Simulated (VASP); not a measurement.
# CaHg (P1) in VASP: notebook, part 2 of 2

VASP 6.6.1. The steps go on from the part before.

## Step 3: Single point, PBEsol

Contents of INCAR:

```
PREC = Accurate
ENCUT = 520
EDIFF = 1E-6
ISMEAR = 1
SIGMA = 0.01
LREAL = F
LASPH = T
NELM = 100
ALGO = Normal
ISIF = 2
LWAVE = F
LCHARG = T
GGA = PS
LELF = T
LVHAR = T
NBANDS = 18
```

Contents of KPOINTS:

```
regular mesh
0
Gamma
  3 3 3
```

Contents of POSCAR:

```
CaHg
1.0
    3.7546550000      0.0000000000      0.0000000000
    0.0000000000      3.7546550000      0.0000000000
    0.0000000000      0.0000000000      3.7546550000
Ca Hg
1 1
Direct
   -0.0034552677      0.0081122742     -0.0188763832
    0.5006903599      0.4983791778      0.5037714787
```

Potentials or basis: VASP PAW PBE potentials, release 64 (Ca_sv, Hg).

Started as:

```console
$ cat potpaw_PBE.64/Ca_sv/POTCAR potpaw_PBE.64/Hg/POTCAR > POTCAR
$ mpirun -np 1 vasp_std > vasp.out
```

OUTCAR:

```text
PREC = Accurate
   ENCUT = 520
   EDIFF = 1E-6
   ISMEAR = 1
   LREAL = F
   LASPH = T
   NELM = 100
   ISIF = 2
   GGA = PS

 ion  position               nearest neighbor table
   1  0.997  0.008  0.981-   2 3.17   2 3.19   2 3.22   2 3.23   2 3.27   2 3.29   2 3.31   2 3.33

   2  0.501  0.498  0.504-   1 3.17   1 3.19   1 3.22   1 3.23   1 3.27   1 3.29   1 3.31   1 3.33

  LATTYP: Found a simple cubic cell.
 ALAT       =     3.7546550000

  Lattice vectors:

 A1 = (   3.7546550000,   0.0000000000,   0.0000000000)
 A2 = (   0.0000000000,   3.7546550000,   0.0000000000)
 A3 = (   0.0000000000,   0.0000000000,   3.7546550000)

Analysis of symmetry for initial positions (statically):
=====================================================================
 Subroutine PRICEL returns:
 Original cell was already a primitive cell.

 Routine SETGRP: Setting up the symmetry group for a
 simple cubic supercell.

 Subroutine GETGRP returns: Found  1 space group operations
 (whereof  1 operations were pure point group operations)
 out of a pool of 48 trial point group operations.

[... 147 lines left out ...]
  free energy    TOTEN  =        -3.26399553 eV

  energy without entropy =       -3.26235470  energy(sigma->0) =       -3.26344859

 E-fermi :   3.1938     XC(G=0):  -9.9174

 val. band max:        3.1930977012   @ k =   0.3333  -0.3333   0.3333
 cond. band min:       3.1939598607   @ k =   0.3333  -0.3333   0.3333
 fundamental gap:      0.0008621595
 Fermi energy:         3.1938130079

 k-point     1 :       0.0000    0.0000    0.0000
  band No.  band energies     occupation
      1     -37.7332      2.00000
      2     -18.8004      2.00000
      3     -18.7961      2.00000
      4     -18.7931      2.00000
      5      -4.3551      2.00000
      6      -4.3455      2.00000
[... 271 lines left out ...]
      5      -4.1755      2.00000
      6      -4.1144      2.00000
[... 10 lines left out ...]
     17       9.5764      0.00000
     18       9.5794      0.00000

------------------------ aborting loop because EDIFF is reached ----------------------------------------

  FORCE on cell =-STRESS in cart. coord.  units (eV):
  Direction    XX          YY          ZZ          XY          YZ          ZX
  --------------------------------------------------------------------------------------
  -------------------------------------------------------------------------------------
  Total        0.1135092      0.1478393      0.1711689      0.0005921     -0.0145496      0.0047654
  in kB        3.4358275      4.4749720      5.1811415      0.0179230     -0.4404032      0.1442440
  external PRESSURE =       4.3639804 kB  Pullay stress =       0.0000000 kB

 VOLUME and BASIS-vectors are now :
 -----------------------------------------------------------------------------
  energy-cutoff  :      520.00
  volume of cell :       52.93
      direct lattice vectors                 reciprocal lattice vectors
     3.754655000  0.000000000  0.000000000     0.266336055  0.000000000  0.000000000
     0.000000000  3.754655000  0.000000000     0.000000000  0.266336055  0.000000000
     0.000000000  0.000000000  3.754655000     0.000000000  0.000000000  0.266336055

 POSITION                                       TOTAL-FORCE (eV/Angst)
 -----------------------------------------------------------------------------------
      3.74168      0.03046      3.68378         0.025847     -0.061316      0.147582
      1.87992      1.87124      1.89149        -0.025847      0.061316     -0.147582
 -----------------------------------------------------------------------------------
    total drift:                               -0.000057      0.000101     -0.000009

  FREE ENERGIE OF THE ION-ELECTRON SYSTEM (eV)
  ---------------------------------------------------
  free  energy   TOTEN  =        -3.2639955292 eV

  energy  without entropy=       -3.2623546983  energy(sigma->0) =       -3.26344859
```

OSZICAR:

```text
N       E                     dE             d eps       ncg     rms          rms(c)
DAV:   1     0.173482771967E+03    0.17348E+03   -0.11094E+04   504   0.119E+03
DAV:   2     0.163964495071E+01   -0.17184E+03   -0.16690E+03   530   0.320E+02
DAV:   3    -0.351089433434E+01   -0.51505E+01   -0.51079E+01   742   0.561E+01
DAV:   4    -0.367470290703E+01   -0.16381E+00   -0.16345E+00   648   0.677E+00
DAV:   5    -0.367651611695E+01   -0.18132E-02   -0.18119E-02   628   0.788E-01    0.392E+00
DAV:   6    -0.327934655511E+01    0.39717E+00   -0.13261E+00   638   0.941E+00    0.282E+00
DAV:   7    -0.327494332693E+01    0.44032E-02   -0.15709E-01   564   0.192E+00    0.168E+00
DAV:   8    -0.326963806554E+01    0.53053E-02   -0.11333E-01   636   0.660E-01    0.117E+00
DAV:   9    -0.326419135128E+01    0.54467E-02   -0.29539E-02   544   0.739E-01    0.191E-01
DAV:  10    -0.326407471890E+01    0.11663E-03   -0.39953E-03   732   0.165E-01    0.132E-01
DAV:  11    -0.326399106548E+01    0.83653E-04   -0.49653E-04   558   0.417E-02    0.622E-02
DAV:  12    -0.326400952909E+01   -0.18464E-04   -0.49481E-04   552   0.420E-02    0.680E-02
DAV:  13    -0.326399473320E+01    0.14796E-04   -0.34725E-05   586   0.218E-02    0.298E-02
DAV:  14    -0.326400902229E+01   -0.14289E-04   -0.21827E-04   572   0.297E-02    0.453E-02
DAV:  15    -0.326399607596E+01    0.12946E-04   -0.94905E-05   514   0.147E-02    0.425E-03
DAV:  16    -0.326399552924E+01    0.54672E-06   -0.25655E-07   282   0.428E-03
   1 F= -.32639955E+01 E0= -.32634486E+01  d E =-.164083E-02
```

Wall time 22 s (1 thread of Intel Xeon Platinum 8259CL at 2.50GHz (Skylake/Cascade Lake), shared host); peak memory 0.16 GiB.

Results:

| Property | Result |
| --- | --- |
| Free energy | -3.2640 eV |
| Pressure | 0.4 GPa |
| Largest force | 0.162 eV/Å |
| Band gap on the k mesh | zero (band 11 reaches 4.99 eV, above the bottom of band 12 at 3.19 eV) |

Forces on the atoms (eV/Å):
```
Ca   0.026 -0.061  0.148
Hg  -0.026  0.061 -0.148
```

Levels at points of the mesh, in eV from the Fermi level:
```csv
k point,band 9,band 10,band 11,band 12,band 13,band 14
"(0.00, 0.00, 0.00)",-7.04,-7.04,1.80,1.83,4.35,4.36
```

Caveat: the k points lie up to 0.56 Å⁻¹ apart; the PAW data sets were made with another functional, which shifts forces and pressure a little; spin-orbit coupling is left out, which moves the levels of the heavy elements.

## Step 4: Single point, PBEsol

Contents of INCAR:

```
  PREC = Accurate
  ENCUT = 520
  EDIFF = 1E-7
  ISMEAR = 1
  SIGMA = 0.01
  LREAL = False
  LASPH = True
  NELM = 60
  ALGO = Normal
  ISIF = 2
  LWAVE = False
  LCHARG = False
  GGA = PS
  NBANDS = 18
```

KPOINTS is that of step 3.

Contents of POSCAR:

```
CaHg
1.0
    3.7546550000      0.0000000000      0.0000000000
    0.0000000000      3.7546550000      0.0000000000
    0.0000000000      0.0000000000      3.7546550000
Ca Hg
1 1
Direct
   -0.0038149404      0.0089563302     -0.0208363138
    0.5007622229      0.4982105362      0.5041630713
```

Started as:

```console
$ cat potpaw_PBE.64/Ca_sv/POTCAR potpaw_PBE.64/Hg/POTCAR > POTCAR
$ mpirun -np 1 vasp_std > vasp.out
```

Run time: 24 s. Hardware: 1 thread of Intel Xeon Platinum 8259CL at 2.50GHz (Skylake/Cascade Lake), shared host; peak memory 0.16 GiB.

It converged, with:

```yaml
Free_energy: -3.2623 eV
Pressure: 0.5 GPa
Largest_force: 0.178 eV/Å
Band_gap_on_the_k_mesh: zero (band 11 reaches 4.98 eV, above the bottom of band 12 at 3.19 eV)
```

Forces on the atoms (eV/Å):
```
Ca   0.028 -0.067  0.162
Hg  -0.028  0.067 -0.162
```

Stress tensor (GPa, compression positive):
```
 0.33  0.00  0.03
 0.00  0.48 -0.07
 0.03 -0.07  0.58
```

Levels at points of the mesh, in eV from the Fermi level:
| k point | band 7 | band 8 | band 9 | band 10 | band 11 | band 12 | band 13 | band 14 | band 15 | band 16 |
| --- | --- | --- | --- | --- | --- | --- | --- | --- | --- | --- |
| (0.00, 0.00, 0.00) | -7.43 | -7.05 | -7.04 | -7.04 | 1.79 | 1.83 | 4.35 | 4.36 | 4.44 | 4.57 |

Caveat: the k points lie up to 0.56 Å⁻¹ apart; the PAW data sets were made with another functional, which shifts forces and pressure a little; spin-orbit coupling is left out, which moves the levels of the heavy elements.

## Step 5: Single point, PBEsol

Contents of INCAR:

```
SYSTEM = CaHg
  ALGO = Normal
  EDIFF = 1E-6
  ENCUT = 520
  GGA = PS
  ISIF = 2
  ISMEAR = 1
  LASPH = .True.
  LCHARG = .False.
  LREAL = .False.
  LWAVE = .False.
  NBANDS = 18
  NELM = 60
  PREC = Accurate
  SIGMA = 0.01
```

Contents of KPOINTS:

```
k-points
0
Gamma
  3 3 3
  0 0 0
```

Contents of POSCAR:

```
CaHg
1.0
    3.7546550000      0.0000000000      0.0000000000
    0.0000000000      3.7546550000      0.0000000000
    0.0000000000      0.0000000000      3.7546550000
Ca Hg
1 1
Direct
   -0.0041674167      0.0097832724     -0.0227542893
    0.5008326486      0.4980453140      0.5045462817
```

Started as:

```console
$ cat potpaw_PBE.64/Ca_sv/POTCAR potpaw_PBE.64/Hg/POTCAR > POTCAR
$ mpirun -np 1 vasp_std > vasp.out
```

Wall time 25 s (1 thread of Intel Xeon Platinum 8259CL at 2.50GHz (Skylake/Cascade Lake), shared host); peak memory 0.16 GiB.

Results (log left out):

```yaml
Free_energy: -3.2606 eV
Pressure: 0.5 GPa
Largest_force: 0.193 eV/Å
Band_gap_on_the_k_mesh: zero (band 11 reaches 4.98 eV, above the bottom of band 12 at 3.19 eV)
```

Forces on the atoms (eV/Å):
```
Ca   0.030 -0.072  0.176
Hg  -0.030  0.072 -0.176
```

Stress tensor (GPa, compression positive):
```
 0.30  0.00  0.04
 0.00  0.50 -0.12
 0.04 -0.12  0.63
```

Levels at points of the mesh, in eV from the Fermi level:
| k point | band 8 | band 9 | band 10 | band 11 | band 12 | band 13 | band 14 | band 15 |
| --- | --- | --- | --- | --- | --- | --- | --- | --- |
| (0.00, 0.00, 0.00) | -7.05 | -7.04 | -7.04 | 1.78 | 1.83 | 4.34 | 4.36 | 4.45 |

Caveat: the k points lie up to 0.56 Å⁻¹ apart; the PAW data sets were made with another functional, which shifts forces and pressure a little; spin-orbit coupling is left out, which moves the levels of the heavy elements.
